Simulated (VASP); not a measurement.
# LaAl2Ag3 (P6/mmm) in VASP: a series of runs

The runs below take LaAl2Ag3 through single point, with PBEsol.

All numbers are computed with VASP 6.6.1; they aren't measurements. Logs are shortened: lines on timing, memory, paths and dates and some standing lists are left out, and cuts for length are marked.

### Step 1. The cell of the first run

It takes space group P6/mmm (No. 191, hexagonal). The conventional cell has a = 5.565 Å, b = 5.565 Å, c = 4.521 Å, α = 90.00°, β = 90.00°, γ = 120.00°. La (site symmetry 6/mmm) has 6 Al at 3.21 Å and 12 Ag at 3.58 Å within 4.2 Å. Al (site symmetry -6m2) has 6 Ag at 2.77 Å and 3 Al at 3.21 Å and 3 La at 3.21 Å within 3.7 Å. Ag (site symmetry mmm) has 4 Al at 2.77 Å and 4 Ag at 2.78 Å and 4 La at 3.58 Å within 3.7 Å.

### Step 2. Single point, PBEsol

INCAR

```
SYSTEM = LaAl2Ag3
PREC = Accurate
ENCUT = 520
EDIFF = 1E-7
ISMEAR = 0
SIGMA = 0.25
LREAL = .False.
LASPH = .True.
NELM = 100
ALGO = Normal
ISIF = 2
LWAVE = .False.
LCHARG = .True.
GGA = PS
LELF = .True.
LVHAR = .True.
NBANDS = 34
```

KPOINTS

```
regular mesh
0
Gamma
  5 5 5
  0 0 0
```

POSCAR

```
LaAl2Ag3
1.0
    5.5650000000      0.0000000000      0.0000000000
   -2.7825000000      4.8194310000      0.0000000000
    0.0000000000      0.0000000000      4.5210000000
La Al Ag
1 2 3
Direct
    0.0000000000      0.0000000000      0.0000000000
    0.3333333333      0.6666666667      0.0000000000
    0.6666666667      0.3333333333      0.0000000000
    0.5000000000      0.0000000000      0.5000000000
    0.5000000000      0.5000000000      0.5000000000
    0.0000000000      0.5000000000      0.5000000000
```

Potentials or basis: VASP PAW PBE potentials, release 64 (La, Al, Ag).

Started as:

```bash
$ cat potpaw_PBE.64/La/POTCAR potpaw_PBE.64/Al/POTCAR potpaw_PBE.64/Ag/POTCAR > POTCAR
$ mpirun -np 1 vasp_std > vasp.out
```

OUTCAR:

```text
SYSTEM = LaAl2Ag3
   PREC = Accurate
   ENCUT = 520
   EDIFF = 1E-7
   ISMEAR = 0
   LREAL = .False.
   LASPH = .True.
   NELM = 100
   ISIF = 2
   GGA = PS

 ion  position               nearest neighbor table
   1  0.000  0.000  0.000-   2 3.21   3 3.21   3 3.21   2 3.21   3 3.21   2 3.21   5 3.58   6 3.58
                             5 3.58   6 3.58   6 3.58   6 3.58   5 3.58   5 3.58   4 3.58   4 3.58
   2  0.333  0.667  0.000-   4 2.77   4 2.77   6 2.77   6 2.77   5 2.77   5 2.77   3 3.21   1 3.21
                             1 3.21   3 3.21   1 3.21   3 3.21
   3  0.667  0.333  0.000-   4 2.77   4 2.77   6 2.77   6 2.77   5 2.77   5 2.77   2 3.21   1 3.21
                             1 3.21   2 3.21   1 3.21   2 3.21
   4  0.500  0.000  0.500-   2 2.77   3 2.77   2 2.77   3 2.77   5 2.78   6 2.78   5 2.78   6 2.78
                             1 3.58   1 3.58   1 3.58   1 3.58
   5  0.500  0.500  0.500-   2 2.77   3 2.77   2 2.77   3 2.77   4 2.78   4 2.78   6 2.78   6 2.78
                             1 3.58   1 3.58   1 3.58   1 3.58
   6  0.000  0.500  0.500-   2 2.77   3 2.77   2 2.77   3 2.77   4 2.78   4 2.78   5 2.78   5 2.78
                             1 3.58   1 3.58   1 3.58   1 3.58

  LATTYP: Found a hexagonal cell.
 ALAT       =     5.5650000000
 C/A-ratio  =     0.8123989218

  Lattice vectors:

 A1 = (   5.5650000000,   0.0000000000,   0.0000000000)
 A2 = (  -2.7825000000,   4.8194310000,   0.0000000000)
 A3 = (   0.0000000000,   0.0000000000,   4.5210000000)

Analysis of symmetry for initial positions (statically):
=====================================================================
 Subroutine PRICEL returns:
 Original cell was already a primitive cell.

 Routine SETGRP: Setting up the symmetry group for a
 hexagonal supercell.

 Subroutine GETGRP returns: Found 24 space group operations
 (whereof 24 operations were pure point group operations)
 out of a pool of 24 trial point group operations.

The static configuration has the point symmetry D_6h.

Analysis of symmetry for dynamics (positions and initial velocities):
=====================================================================
 Subroutine PRICEL returns:
 Original cell was already a primitive cell.

 Routine SETGRP: Setting up the symmetry group for a
 hexagonal supercell.

 Subroutine GETGRP returns: Found 24 space group operations
 (whereof 24 operations were pure point group operations)
 out of a pool of 24 trial point group operations.

The dynamic configuration has the point symmetry D_6h.

[... 99 lines left out ...]
   NSW    =      0    number of steps for IOM
   IBRION =     -1    ionic relax: 0-MD 1-quasi-New 2-CG
   NFREE  =      0    steps in history (QN), initial steepest desc. (CG)
   ISIF   =      2    stress and relaxation
   ISYM   =      2    0-nonsym 1-usesym 2-fastsym
   POTIM  = 0.5000    time-step for ionic-motion
   TEBEG  =    0.0;   TEEND  =   0.0 temperature during run
   PSTRESS=    0.0 pullay stress
   NELECT =      50.0000    total number of electrons
   NUPDOWN=      -1.0000    fix difference up-down
   EMIN   =  10.00;   EMAX   =-10.00  energy-range for DOS
   EFERMI =   0.00;   METHOD = LEGACY
   ISMEAR =     0;   SIGMA  =   0.25  broadening in eV -4-tet -1-fermi 0-gaus
   EFERMI_NEDOS =   21; number of points for ismear=-14 and -15
   IALGO  =     38    algorithm
   IMIX   =      4    mixing-type and parameters
     AMIX     =   0.40;   BMIX     =  1.00
     AMIX_MAG =   1.60;   BMIX_MAG =  1.00
  volume/ion in A,a.u.               =      20.21       136.38
  Fermi-wavevector in a.u.,A,eV,Ry     =   1.218521  2.302671 20.201841  1.484793
  Thomas-Fermi vector in A             =   2.353805
   LORBIT       =      0    0 simple, 1 ext, 2 COOP (PROOUT), +10 PAW based schemes
   GGA     = PS    functional components
   LHFCALC =     F    Hartree Fock is set to
   AEXX    =    0.0000 exact exchange contribution
   IVDW    =     0    specifies the selected vdW correction
   LEPSILON=     F    determine dielectric tensor
   LRPA    =     F    only Hartree local field effects (RPA)
 non-spin polarized calculation
 Gauss-broadening in eV      SIGMA  =   0.25
  energy-cutoff  :      520.00
  volume of cell :      121.25
 maximum number of plane-waves:      3287
 NGX is ok and might be reduce to    42
   NGX = 21   NGY = 21   NGZ = 17

 number of electron      49.9999986 magnetization

 Free energy of the ion-electron system (eV)
  ---------------------------------------------------
  ext. energy  EPLUGINS =         0.00000000
  ---------------------------------------------------
  free energy    TOTEN  =       -25.11030848 eV

  energy without entropy =      -25.02665725  energy(sigma->0) =      -25.06848287

 E-fermi :   8.1009     XC(G=0): -10.9835

 val. band max:        8.0313425440   @ k =   0.4000   0.0000   0.4000
 cond. band min:       8.1576132195   @ k =   0.4000   0.2000   0.2000
 fundamental gap:      0.1262706755
 Fermi energy:         8.1008762309

 k-point     1 :       0.0000    0.0000    0.0000
  band No.  band energies     occupation
      1     -24.7151      2.00000
      2      -8.5246      2.00000
      3      -8.5246      2.00000
      4      -8.2761      2.00000
      5      -0.6059      2.00000
      6       1.4578      2.00000
[... 544 lines left out ...]
     33      10.0987      0.00000
     34      10.2059      0.00000

------------------------ aborting loop because EDIFF is reached ----------------------------------------

  FORCE on cell =-STRESS in cart. coord.  units (eV):
  Direction    XX          YY          ZZ          XY          YZ          ZX
  --------------------------------------------------------------------------------------
  -------------------------------------------------------------------------------------
  Total       -0.1271982     -0.1271982     -5.3202282      0.0000000     -0.0000000     -0.0000000
  in kB       -1.6807230     -1.6807228    -70.2983940      0.0000000     -0.0000000     -0.0000000
  external PRESSURE =     -24.5532799 kB  Pullay stress =       0.0000000 kB

 VOLUME and BASIS-vectors are now :
 -----------------------------------------------------------------------------
  energy-cutoff  :      520.00
  volume of cell :      121.25
      direct lattice vectors                 reciprocal lattice vectors
     5.565000000  0.000000000  0.000000000     0.179694519  0.103746687  0.000000000
    -2.782500000  4.819431000  0.000000000     0.000000000  0.207493374  0.000000000
     0.000000000  0.000000000  4.521000000     0.000000000  0.000000000  0.221190002

 POSITION                                       TOTAL-FORCE (eV/Angst)
 -----------------------------------------------------------------------------------
      0.00000      0.00000      0.00000         0.000000      0.000000      0.000000
     -0.00000      3.21295      0.00000         0.000000      0.000000     -0.000000
      2.78250      1.60648      0.00000        -0.000000     -0.000000      0.000000
      2.78250      0.00000      2.26050         0.000000      0.000000      0.000000
      1.39125      2.40972      2.26050         0.000000      0.000000      0.000000
     -1.39125      2.40972      2.26050         0.000000      0.000000      0.000000
 -----------------------------------------------------------------------------------
    total drift:                                0.000000     -0.000000     -0.000000

  FREE ENERGIE OF THE ION-ELECTRON SYSTEM (eV)
  ---------------------------------------------------
  free  energy   TOTEN  =       -25.1103084822 eV

  energy  without entropy=      -25.0266572481  energy(sigma->0) =      -25.06848287
```

It took 2.1 min on 1 thread of Intel Xeon Platinum 8259CL at 2.50GHz (Skylake/Cascade Lake), shared host; peak memory 0.28 GiB.

What came out:

```yaml
Free_energy: -25.1103 eV
Pressure: -2.5 GPa
Band_gap_on_the_k_mesh: zero (band 25 reaches 8.34 eV, above the bottom of band 26 at 7.73 eV)
```

Levels at points of the mesh, in eV from the Fermi level:
```csv
k point,band 23,band 24,band 25,band 26,band 27,band 28
"(0.00, 0.00, 0.00)",-1.20,-1.20,-0.24,0.58,0.58,1.76
```

Caveat: the PAW data sets were made with another functional, which shifts forces and pressure a little; spin-orbit coupling is left out, which moves the levels of the heavy elements.

### Step 3. Single point, PBEsol

INCAR

```
PREC = Accurate ; ENCUT = 520
EDIFF = 1E-7 ; ISMEAR = 0
SIGMA = 0.15 ; LREAL = F
LASPH = T ; NELM = 80
ALGO = Normal ; ISIF = 2
LWAVE = F ; LCHARG = F
GGA = PS ; NBANDS = 34
```

KPOINTS

```
Automatic mesh
0
Gamma
  5 5 5
```

POSCAR is that of step 2.

Potentials or basis: VASP PAW PBE potentials, release 64 (La, Al, Ag).

Started as:

```bash
$ cat potpaw_PBE.64/La/POTCAR potpaw_PBE.64/Al/POTCAR potpaw_PBE.64/Ag/POTCAR > POTCAR
$ mpirun -np 1 vasp_std > vasp.out
```

Wall time 1.8 min (1 thread of Intel Xeon Platinum 8259CL at 2.50GHz (Skylake/Cascade Lake), shared host); peak memory 0.28 GiB.

Results (log left out):

| Item | Value |
| --- | --- |
| Free energy | -25.0853 eV |
| Pressure | -2.5 GPa |
| Band gap on the k mesh | zero (band 25 reaches 8.33 eV, above the bottom of band 26 at 7.73 eV) |

Stress tensor (GPa, compression positive):
```
-0.19  0.00  0.00
 0.00 -0.19  0.00
 0.00  0.00 -7.00
```

Levels at points of the mesh, in eV from the Fermi level:
| k point | band 21 | band 22 | band 23 | band 24 | band 25 | band 26 | band 27 | band 28 | band 29 | band 30 |
| --- | --- | --- | --- | --- | --- | --- | --- | --- | --- | --- |
| (0.00, 0.00, 0.00) | -3.08 | -1.30 | -1.22 | -1.22 | -0.26 | 0.56 | 0.56 | 1.73 | 1.73 | 1.76 |

Caveat: the PAW data sets were made with another functional, which shifts forces and pressure a little; spin-orbit coupling is left out, which moves the levels of the heavy elements.

### Step 4. Single point, PBEsol

INCAR

```
PREC = Accurate
ENCUT = 520
EDIFF = 1E-6
ISMEAR = 0
SIGMA = 0.1
LREAL = F
LASPH = T
NELM = 80
ALGO = Normal
ISIF = 2
LWAVE = F
LCHARG = F
GGA = PS
NBANDS = 34
```

KPOINTS is that of step 3.

POSCAR is that of step 3.

Potentials or basis: VASP PAW PBE potentials, release 64 (La, Al, Ag).

Started as:

```bash
$ cat potpaw_PBE.64/La/POTCAR potpaw_PBE.64/Al/POTCAR potpaw_PBE.64/Ag/POTCAR > POTCAR
$ mpirun -np 1 vasp_std > vasp.out
```

OUTCAR:

```text
PREC = Accurate
   ENCUT = 520
   EDIFF = 1E-6
   ISMEAR = 0
   LREAL = F
   LASPH = T
   NELM = 80
   ISIF = 2
   GGA = PS

 ion  position               nearest neighbor table
   1  0.000  0.000  0.000-   2 3.21   3 3.21   3 3.21   2 3.21   3 3.21   2 3.21   5 3.58   6 3.58
                             5 3.58   6 3.58   6 3.58   6 3.58   5 3.58   5 3.58   4 3.58   4 3.58
   2  0.333  0.667  0.000-   4 2.77   4 2.77   6 2.77   6 2.77   5 2.77   5 2.77   3 3.21   1 3.21
                             1 3.21   3 3.21   1 3.21   3 3.21
   3  0.667  0.333  0.000-   4 2.77   4 2.77   6 2.77   6 2.77   5 2.77   5 2.77   2 3.21   1 3.21
                             1 3.21   2 3.21   1 3.21   2 3.21
   4  0.500  0.000  0.500-   2 2.77   3 2.77   2 2.77   3 2.77   5 2.78   6 2.78   5 2.78   6 2.78
[... 757 lines left out ...]
  Total       -0.1269630     -0.1269630     -5.2883176      0.0000000     -0.0000000      0.0000000
  in kB       -1.6776156     -1.6776154    -69.8767456      0.0000000     -0.0000000      0.0000000
  external PRESSURE =     -24.4106589 kB  Pullay stress =       0.0000000 kB

 VOLUME and BASIS-vectors are now :
 -----------------------------------------------------------------------------
  energy-cutoff  :      520.00
  volume of cell :      121.25
      direct lattice vectors                 reciprocal lattice vectors
     5.565000000  0.000000000  0.000000000     0.179694519  0.103746687  0.000000000
    -2.782500000  4.819431000  0.000000000     0.000000000  0.207493374  0.000000000
     0.000000000  0.000000000  4.521000000     0.000000000  0.000000000  0.221190002

 POSITION                                       TOTAL-FORCE (eV/Angst)
 -----------------------------------------------------------------------------------
      0.00000      0.00000      0.00000         0.000000      0.000000      0.000000
     -0.00000      3.21295      0.00000         0.000000      0.000000      0.000000
      2.78250      1.60648      0.00000        -0.000000      0.000000      0.000000
      2.78250      0.00000      2.26050         0.000000      0.000000      0.000000
      1.39125      2.40972      2.26050         0.000000      0.000000      0.000000
     -1.39125      2.40972      2.26050         0.000000      0.000000      0.000000
 -----------------------------------------------------------------------------------
    total drift:                                0.000000     -0.000000     -0.000000

  FREE ENERGIE OF THE ION-ELECTRON SYSTEM (eV)
  ---------------------------------------------------
  free  energy   TOTEN  =       -25.0780349727 eV

  energy  without entropy=      -25.0666438273  energy(sigma->0) =      -25.07233940
```

stdout:

```text
POSCAR found type information on POSCAR LaAlAg
 POSCAR found :  3 types and       6 ions
 scaLAPACK will be used
 -----------------------------------------------------------------------------
|                                                                             |
|                                                                             |
|     You enforced a specific xc type in the INCAR file but a different       |
|     I HOPE YOU KNOW WHAT YOU ARE DOING!                                     |
|                                                                             |
 -----------------------------------------------------------------------------

 LDA part: xc-table for (Slater+PW92), standard interpolation
 POSCAR, INCAR and KPOINTS ok, starting setup
 FFT: planning ... GRIDC
 FFT: planning ... GRID_SOFT
 FFT: planning ... GRID
 WAVECAR not read
 entering main loop
```

Run time: 1.7 min. Hardware: 1 thread of Intel Xeon Platinum 8259CL at 2.50GHz (Skylake/Cascade Lake), shared host; peak memory 0.28 GiB.

Results:

```yaml
Free_energy: -25.0780 eV
Pressure: -2.4 GPa
Band_gap_on_the_k_mesh: zero (band 25 reaches 8.33 eV, above the bottom of band 26 at 7.73 eV)
```

Caveat: the PAW data sets were made with another functional, which shifts forces and pressure a little; spin-orbit coupling is left out, which moves the levels of the heavy elements.

### Step 5. Overview

```csv
smearing,gap on the mesh (eV),pressure (GPa)
gaussian 0.25 eV,none,-2.5
gaussian 0.15 eV,none,-2.5
gaussian 0.1 eV,none,-2.4
```

Alike in all rows: task single point; level PBEsol; potentials or basis VASP PAW PBE potentials, release 64 (La, Al, Ag); no spin polarisation; cell as given; k mesh 5 × 5 × 5; cutoff (eV) 520.

Every run on the cell as given and a fine mesh finds a metal.

Caveats: the PAW data sets were made with another functional, which shifts forces and pressure a little; spin-orbit coupling is left out, which moves the levels of the heavy elements.

Total energies depend on the potentials used, so only differences within one code and one set of settings carry meaning.
